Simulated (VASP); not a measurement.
# Relaxed cell of SrMoO3: a test of cutoff and mesh

How far does the relaxed cell of SrMoO3 depend on cutoff and k mesh? The starting structure is a computed structure from the Materials Project. The first relaxation on each setting starts from this cell expanded by 3 % in volume.

Main program and level: VASP 6.6.1; Kohn-Sham DFT with plane waves and PAW; PBEsol.

## (1) The starting structure

The structure is cubic, space group Pm-3m (No. 221). Conventional cell: a = 4.081 Å, b = 4.081 Å, c = 4.081 Å, α = 90.00°, β = 90.00°, γ = 90.00°. Nearest to Mo lie 6 O at 2.04 Å. Nearest to Sr lie 12 O at 2.89 Å. Nearest to O lie 2 Mo at 2.04 Å and 4 Sr at 2.89 Å. Farther neighbours and most contacts between anions are not listed.

Structure file:

```
Mo Sr O
1.0
     4.08058    0.00000    0.00000
     0.00000    4.08058    0.00000
     0.00000    0.00000    4.08058
Mo Sr O
1 1 3
Direct
  0.00000 0.00000 0.00000
  0.50000 0.50000 0.50000
  0.00000 0.00000 0.50000
  0.00000 0.50000 0.00000
  0.50000 0.00000 0.00000
```

## (2) Reference relaxation

This run starts from the cell of an earlier relaxation, which isn't shown; the restart sets up the plane waves anew.

Contents of INCAR:

```
SYSTEM = SrMoO3
PREC = Accurate
ENCUT = 520
EDIFF = 1E-06
NELM = 100
ISMEAR = 1
SIGMA = 0.15
LREAL = .FALSE.
ALGO = Normal
GGA = PS
NBANDS = 27
LASPH = .TRUE.
LORBIT = 11
LWAVE = .FALSE.
LCHARG = .FALSE.
KPAR = 8
IBRION = 2
NSW = 50
ISIF = 3
EDIFFG = -0.006
```

Contents of POSCAR:

```
SrMoO3
1.0
    3.9529039988      0.0000000000      0.0000000000
    0.0000000000      3.9529039988      0.0000000000
    0.0000000000      0.0000000000      3.9529039988
Mo Sr O
1 1 3
Direct
    0.0000000000      0.0000000000      0.0000000000
    0.5000000000      0.5000000000      0.5000000000
    0.0000000000      0.0000000000      0.5000000000
    0.0000000000      0.5000000000      0.0000000000
    0.5000000000      0.0000000000      0.0000000000
```

Contents of KPOINTS:

```
Automatic mesh
0
Gamma
8 8 8
0 0 0
```

Potentials, in the order of the species: Mo_sv, Sr_sv and O (PBE family, release 64).

Launch:

```
mpirun -np 8 vasp_std
```

The program printed:

```text
[banner, memory and clock lines left out]
running    8 mpi-ranks, on    1 nodes
 distrk:  each k-point on    1 cores,    8 groups
 distr:  one band on    1 cores,    1 groups

 POSCAR found type information on POSCAR MoSrO
 POSCAR found :  3 types and       5 ions
|                                                                             |
|           W    W    AA    RRRRR   N    N  II  N    N   GGGG   !!!           |
|           W    W   A  A   R    R  NN   N  II  NN   N  G    G  !!!           |
|           W    W  A    A  R    R  N N  N  II  N N  N  G       !!!           |
|           W WW W  AAAAAA  RRRRR   N  N N  II  N  N N  G  GGG   !            |
|           WW  WW  A    A  R   R   N   NN  II  N   NN  G    G                |
|           W    W  A    A  R    R  N    N  II  N    N   GGGG   !!!           |
|                                                                             |
|     For optimal performance we recommend to set                             |
|       NCORE = 2 up to number-of-cores-per-socket                            |
|     NCORE specifies how many cores store one orbital (NPAR=cpu/NCORE).      |
|     This setting can greatly improve the performance of VASP for DFT.       |
|     The default, NCORE=1 might be grossly inefficient on modern             |
|     multi-core architectures or massively parallel machines. Do your        |
|     Unfortunately you need to use the default for GW and RPA                |
|     calculations (for HF NCORE is supported but not extensively tested      |
|     yet).                                                                   |
|                                                                             |

|                                                                             |
|               ----> ADVICE to this user running VASP <----                  |
|                                                                             |
|     You enforced a specific xc type in the INCAR file but a different       |
|     [... a line on the potential file left out ...]
|     I HOPE YOU KNOW WHAT YOU ARE DOING!                                     |
|                                                                             |

 LDA part: xc-table for (Slater+PW92), standard interpolation
 POSCAR, INCAR and KPOINTS ok, starting setup
 FFT: planning ... GRIDC
 FFT: planning ... GRID_SOFT
 FFT: planning ... GRID
 WAVECAR not read
 entering main loop
       N       E                     dE             d eps       ncg     rms          rms(c)
DAV:   1     0.323480710334E+03    0.32348E+03   -0.23752E+04  1890   0.155E+03
DAV:   2    -0.313591930603E+02   -0.35484E+03   -0.34920E+03  2315   0.398E+02
DAV:   3    -0.473942231135E+02   -0.16035E+02   -0.15862E+02  2728   0.831E+01
DAV:   4    -0.478408714703E+02   -0.44665E+00   -0.44521E+00  2774   0.896E+00
DAV:   5    -0.478439572552E+02   -0.30858E-02   -0.30819E-02  2552   0.731E-01    0.455E+01
DAV:   6    -0.420383760218E+02    0.58056E+01   -0.37749E+01  2113   0.376E+01    0.167E+01
DAV:   7    -0.418082339782E+02    0.23014E+00   -0.33602E+00  2184   0.119E+01    0.130E+01
DAV:   8    -0.417560816536E+02    0.52152E-01   -0.41540E-01  2315   0.479E+00    0.248E+00
DAV:   9    -0.417484945522E+02    0.75871E-02   -0.47413E-02  2569   0.142E+00    0.361E-01
DAV:  10    -0.417484285657E+02    0.65986E-04   -0.58757E-03  2472   0.524E-01    0.210E-01
DAV:  11    -0.417484410747E+02   -0.12509E-04   -0.51000E-04  2257   0.164E-01    0.445E-02
DAV:  12    -0.417484468667E+02   -0.57920E-05   -0.66278E-05  2678   0.544E-02    0.191E-02
DAV:  13    -0.417484480078E+02   -0.11411E-05   -0.92800E-06  2416   0.205E-02    0.130E-02
DAV:  14    -0.417484475763E+02    0.43152E-06   -0.33841E-06  1899   0.128E-02
   1 F= -.41748448E+02 E0= -.41749274E+02  d E =-.417484E+02
 curvature:   0.00 expect dE= 0.000E+00 dE for cont linesearch  0.000E+00
 trial: gam= 0.00000 g(F)=  0.000E+00 g(S)=  0.311E-04 ort = 0.000E+00 (trialstep = 0.100E+01)
 search vector abs. value=  0.311E-04
 bond charge predicted
       N       E                     dE             d eps       ncg     rms          rms(c)
DAV:   1    -0.417487288454E+02   -0.28084E-03   -0.79168E-03  2082   0.741E-01    0.206E-01
DAV:   2    -0.417484762540E+02    0.25259E-03   -0.67049E-04  2095   0.192E-01    0.589E-02
DAV:   3    -0.417484437686E+02    0.32485E-04   -0.13038E-04  2407   0.796E-02    0.182E-02
DAV:   4    -0.417484420994E+02    0.16692E-05   -0.69017E-06  2499   0.172E-02    0.140E-02
DAV:   5    -0.417484416177E+02    0.48171E-06   -0.42356E-06  2543   0.103E-02
   2 F= -.41748442E+02 E0= -.41749272E+02  d E =0.595861E-05
 trial-energy change:    0.000006  1 .order    0.000009   -0.000031    0.000049
 step:   0.3867(harm=  0.3867)  dis= 0.00000  next Energy=   -41.748454 (dE=-0.602E-05)
 bond charge predicted
       N       E                     dE             d eps       ncg     rms          rms(c)
DAV:   1    -0.417485602155E+02   -0.11812E-03   -0.29276E-03  2092   0.451E-01    0.126E-01
DAV:   2    -0.417484637191E+02    0.96496E-04   -0.24959E-04  2113   0.118E-01    0.360E-02
DAV:   3    -0.417484514044E+02    0.12315E-04   -0.48310E-05  2425   0.483E-02    0.105E-02
DAV:   4    -0.417484518916E+02   -0.48718E-06   -0.25559E-06  2087   0.106E-02
   3 F= -.41748452E+02 E0= -.41749279E+02  d E =-.431528E-05
 curvature:  -0.19 expect dE=-0.328E-06 dE for cont linesearch -0.328E-06
 trial: gam= 0.00000 g(F)=  0.126E-65 g(S)=  0.169E-05 ort =-0.726E-05 (trialstep = 0.877E+00)
 search vector abs. value=  0.170E-05
 reached required accuracy - stopping structural energy minimisation
```

Wall time 17 s (8 MPI ranks of Intel Xeon 6975P-C (Granite Rapids), shared host); peak memory 1.7 GiB; 2.1 min of CPU time.

The logs omit lines about the potential files and the build; timing stands in the text.

From OUTCAR (step 2):

```text
ion  position               nearest neighbor table
   1  0.000  0.000  0.000-   3 1.98   4 1.98   5 1.98   3 1.98   4 1.98   5 1.98   2 3.42   2 3.42
                             2 3.42   2 3.42   2 3.42   2 3.42   2 3.42   2 3.42
   2  0.500  0.500  0.500-   3 2.80   4 2.80   5 2.80   4 2.80   5 2.80   3 2.80   5 2.80   5 2.80
                             3 2.80   4 2.80   4 2.80   3 2.80   1 3.42   1 3.42   1 3.42   1 3.42
   3  0.000  0.000  0.500-   1 1.98   1 1.98   2 2.80   2 2.80   2 2.80   2 2.80
   4  0.000  0.500  0.000-   1 1.98   1 1.98   2 2.80   2 2.80   2 2.80   2 2.80
   5  0.500  0.000  0.000-   1 1.98   1 1.98   2 2.80   2 2.80   2 2.80   2 2.80

  LATTYP: Found a simple cubic cell.
 ALAT       =     3.9529039988

 Subroutine GETGRP returns: Found 48 space group operations
 (whereof 48 operations were pure point group operations)

The static configuration has the point symmetry O_h .

 Found     35 irreducible k-points:

   k-points           NKPTS =     35   k-points in BZ     NKDIM =     35   number of bands    NBANDS=     27

   dimension x,y,z NGX =    30 NGY =   30 NGZ =   30
   dimension x,y,z NGXF=    60 NGYF=   60 NGZF=   60

   ENCUT  =  520.0 eV  38.22 Ry    6.18 a.u.   7.35  7.35  7.35*2*pi/ulx,y,z

   NELECT =      42.0000    total number of electrons

 k-points in reciprocal lattice and weights: Automatic mesh
   0.00000000  0.00000000  0.00000000       0.002
   0.12500000  0.00000000  0.00000000       0.012
   0.25000000  0.00000000  0.00000000       0.012
   0.37500000  0.00000000  0.00000000       0.012
   0.50000000  0.00000000  0.00000000       0.006
   0.12500000  0.12500000  0.00000000       0.023
   0.25000000  0.12500000  0.00000000       0.047
   0.37500000  0.12500000  0.00000000       0.047
   0.50000000  0.12500000  0.00000000       0.023
[...]
0.50000000  0.50000000  0.37500000       0.012
   0.50000000  0.50000000  0.50000000       0.002

 average (electrostatic) potential at core
       1 -75.5428       2 -34.0199       3 -69.2715       4 -69.2715       5 -69.2715

 E-fermi :   7.6336

 k-point     1 :       0.0000    0.0000    0.0000
  band No.  band energies     occupation
    ...
     19       3.7042      2.00000
     20       3.7042      2.00000
     21       5.6112      2.00000
     22       5.6112      2.00000
     23       5.6112      2.00000
     24       9.5116     -0.00000
     25       9.5116     -0.00000
     26       9.6457     -0.00000
     27       9.6457     -0.00000

 k-point     2 :       0.1250    0.0000    0.0000
  band No.  band energies     occupation
    ...
     19       3.6076      2.00000
     20       3.6076      2.00000
     21       5.6410      2.00000
     22       6.1213      2.00000
     23       6.1213      2.00000
     24       9.5175     -0.00000
     25       9.8798     -0.00000
     26       9.9102     -0.00000
     27      10.0947     -0.00000

 k-point     3 :       0.2500    0.0000    0.0000
  band No.  band energies     occupation
    ...
     19       3.5043      2.00000
     20       3.5043      2.00000
     21       5.7153      2.00000
     22       7.1148      2.00001
     23       7.1148      2.00001
     24       9.5235     -0.00000
     25      10.4973     -0.00000
     26      10.5535     -0.00000
     27      10.9606      0.00000

  Total       -0.0076523     -0.0076523     -0.0076523     -0.0000000     -0.0000000      0.0000000
  in kB       -0.1984239     -0.1984239     -0.1984239     -0.0000000     -0.0000000      0.0000000
  external PRESSURE =      -0.1984239 kB  Pullay stress =       0.0000000 kB

  energy-cutoff  :      520.00
  volume of cell :       61.79
      direct lattice vectors                 reciprocal lattice vectors
     3.953387672 -0.000000000  0.000000000     0.252947619 -0.000000000 -0.000000000
     0.000000000  3.953387672 -0.000000000     0.000000000  0.252947619 -0.000000000
     0.000000000  0.000000000  3.953387672    -0.000000000  0.000000000  0.252947619

 POSITION                                       TOTAL-FORCE (eV/Angst)
 -----------------------------------------------------------------------------------
      0.00000      0.00000      0.00000         0.000000      0.000000      0.000000
      1.97669      1.97669      1.97669        -0.000000      0.000000      0.000000
      0.00000      0.00000      1.97669         0.000000      0.000000      0.000000
      0.00000      1.97669     -0.00000         0.000000      0.000000      0.000000
      1.97669     -0.00000      0.00000         0.000000      0.000000      0.000000
 -----------------------------------------------------------------------------------
    total drift:                                0.000000     -0.000000      0.000000

  FREE ENERGIE OF THE ION-ELECTRON SYSTEM (eV)
  ---------------------------------------------------
  free  energy   TOTEN  =       -41.7484518916 eV

  energy  without entropy=      -41.7509340281  energy(sigma->0) =      -41.74927927

 reached required accuracy - stopping structural energy minimisation

 total charge
# of ion       s       p       d       tot
------------------------------------------
    1        2.324   6.299   3.860  12.483
    2        1.993   5.751   0.201   7.946
    3        1.555   3.475   0.000   5.031
    4        1.555   3.475   0.000   5.031
    5        1.555   3.475   0.000   5.031
--------------------------------------------------
tot          8.983  22.476   4.061  35.521

[... 3 further parts left out ...]
```

CONTCAR:

```
SrMoO3
   1.00000000000000
     3.9533876716152920   -0.0000000000000000    0.0000000000000000
     0.0000000000000000    3.9533876716152920   -0.0000000000000000
     0.0000000000000000    0.0000000000000000    3.9533876716152920
  Mo              Sr              O
     1     1     3
Direct
     0.0000000000000000    0.0000000000000000    0.0000000000000000
     0.5000000000000000    0.5000000000000000    0.5000000000000000
     0.0000000000000000    0.0000000000000000    0.5000000000000000
     0.0000000000000000    0.5000000000000000    0.0000000000000000
     0.5000000000000000    0.0000000000000000    0.0000000000000000
```

This run has no spin polarisation, although Mo can carry a moment. The PAW data sets were made with PBE, which is usual practice but a small mismatch for other functionals. The run keeps the 48 symmetry operations of its start, so it cannot find a distortion of lower symmetry.

The reference relaxation ends at 12.358 Å³ an atom.

## (3) Relaxation with a cutoff of 400 eV

Against step 2 the input has ENCUT = 400. This run starts from the cell of an earlier relaxation, which isn't shown; the restart sets up the plane waves anew.

INCAR, as its differences from that of step 2:

```diff
@@ -2,3 +2,3 @@
 PREC = Accurate
-ENCUT = 520
+ENCUT = 400
 EDIFF = 1E-06
```

POSCAR, as its differences from that of step 2:

```diff
@@ -2,5 +2,5 @@
 1.0
-    3.9529039988      0.0000000000      0.0000000000
-    0.0000000000      3.9529039988      0.0000000000
-    0.0000000000      0.0000000000      3.9529039988
+    3.9416784870      0.0000000000      0.0000000000
+    0.0000000000      3.9416784870      0.0000000000
+    0.0000000000      0.0000000000      3.9416784870
 Mo Sr O
```

KPOINTS is that of step 2.

Launch:

```
mpirun -np 8 vasp_std
```

The program printed:

```text
[banner, memory and clock lines left out]
running    8 mpi-ranks, on    1 nodes
[...]
[... a notice as in an earlier step ...]

 [... a notice as in an earlier step ...]

 LDA part: xc-table for (Slater+PW92), standard interpolation
 POSCAR, INCAR and KPOINTS ok, starting setup
[...]
entering main loop
       N       E                     dE             d eps       ncg     rms          rms(c)
DAV:   1     0.273782662008E+03    0.27378E+03   -0.20755E+04  1898   0.128E+03
DAV:   2    -0.331094962145E+02   -0.30689E+03   -0.30117E+03  2300   0.359E+02
DAV:   3    -0.475025848344E+02   -0.14393E+02   -0.14238E+02  2779   0.749E+01
DAV:   4    -0.477714223435E+02   -0.26884E+00   -0.26750E+00  2785   0.747E+00
[...]
DAV:  11    -0.417935355703E+02   -0.12673E-04   -0.48271E-04  2286   0.158E-01    0.415E-02
DAV:  12    -0.417935428765E+02   -0.73062E-05   -0.70345E-05  2755   0.547E-02    0.221E-02
DAV:  13    -0.417935436210E+02   -0.74447E-06   -0.72362E-06  2441   0.177E-02
[...]
DAV:   9    -0.417780121685E+02   -0.27587E-06   -0.25141E-07  1278   0.351E-03
   2 F= -.41778012E+02 E0= -.41778713E+02  d E =0.155315E-01
 trial-energy change:    0.015531  1 .order    0.016459   -0.043796    0.076714
 step:   0.3742(harm=  0.3634)  dis= 0.00000  next Energy=   -41.801787 (dE=-0.824E-02)
[...]
N       E                     dE             d eps       ncg     rms          rms(c)
DAV:   1    -0.419572767838E+02   -0.17926E+00   -0.43619E+00  1980   0.174E+01    0.496E+00
DAV:   2    -0.418205904311E+02    0.13669E+00   -0.35256E-01  2042   0.445E+00    0.150E+00
DAV:   3    -0.418019575982E+02    0.18633E-01   -0.74643E-02  2328   0.187E+00    0.490E-01
DAV:   4    -0.418016970985E+02    0.26050E-03   -0.48661E-03  2733   0.441E-01    0.389E-01
DAV:   5    -0.418018634526E+02   -0.16635E-03   -0.10946E-03  2846   0.165E-01    0.241E-01
DAV:   6    -0.418020211208E+02   -0.15767E-03   -0.32878E-04  3069   0.102E-01    0.509E-02
DAV:   7    -0.418020111754E+02    0.99454E-05   -0.55763E-05  2152   0.474E-02    0.126E-02
DAV:   8    -0.418020102563E+02    0.91915E-06   -0.53516E-06  2789   0.114E-02
   3 F= -.41802010E+02 E0= -.41802759E+02  d E =-.846664E-02
[...]
reached required accuracy - stopping structural energy minimisation
```

Elapsed: 14 s, on 8 MPI ranks; peak memory 1.6 GiB.

OUTCAR, selected parts (step 3):

```text
  Total       -0.0045068     -0.0045068     -0.0045068     -0.0000000     -0.0000000     -0.0000000
  in kB       -0.1194911     -0.1194911     -0.1194911     -0.0000000     -0.0000000     -0.0000000
  external PRESSURE =      -0.1194911 kB  Pullay stress =       0.0000000 kB

 POSITION                                       TOTAL-FORCE (eV/Angst)
 -----------------------------------------------------------------------------------
      0.00000      0.00000      0.00000        -0.000000     -0.000000      0.000000
      1.96209      1.96209      1.96209         0.000000      0.000000      0.000000
      0.00000      0.00000      1.96209         0.000000      0.000000      0.000000
      0.00000      1.96209     -0.00000        -0.000000     -0.000000      0.000000
      1.96209      0.00000     -0.00000        -0.000000      0.000000      0.000000
 -----------------------------------------------------------------------------------
    total drift:                               -0.000000      0.000000     -0.000000

  FREE ENERGIE OF THE ION-ELECTRON SYSTEM (eV)
  ---------------------------------------------------
  free  energy   TOTEN  =       -41.8020102563 eV

  energy  without entropy=      -41.8042557654  energy(sigma->0) =      -41.80275876

[... 2 parts as in an earlier step ...]

[... 2 further parts left out ...]
[key lines of the parts left out:]
E-fermi :   7.9084
```

With a cutoff of 400 eV the cell ends at 12.086 Å³ an atom, -2.20 % from the reference, and since the restart alone still moved it by -1.3 % it may not have settled.

(Continued in part 2 of 2.)

[Lines on the potential files, build, host, timing and source positions are cut from VASP's logs without a mark.]

[Logs are printed without paths, hosts, clocks, repeated set-up lines and the standing remarks that a program may print on its own settings, such as how far it seeks lower states.]

[Hosts, paths, dates, database ids (printed as entryN), source tags and the programs' standing remarks are cut or masked in the printed files.]
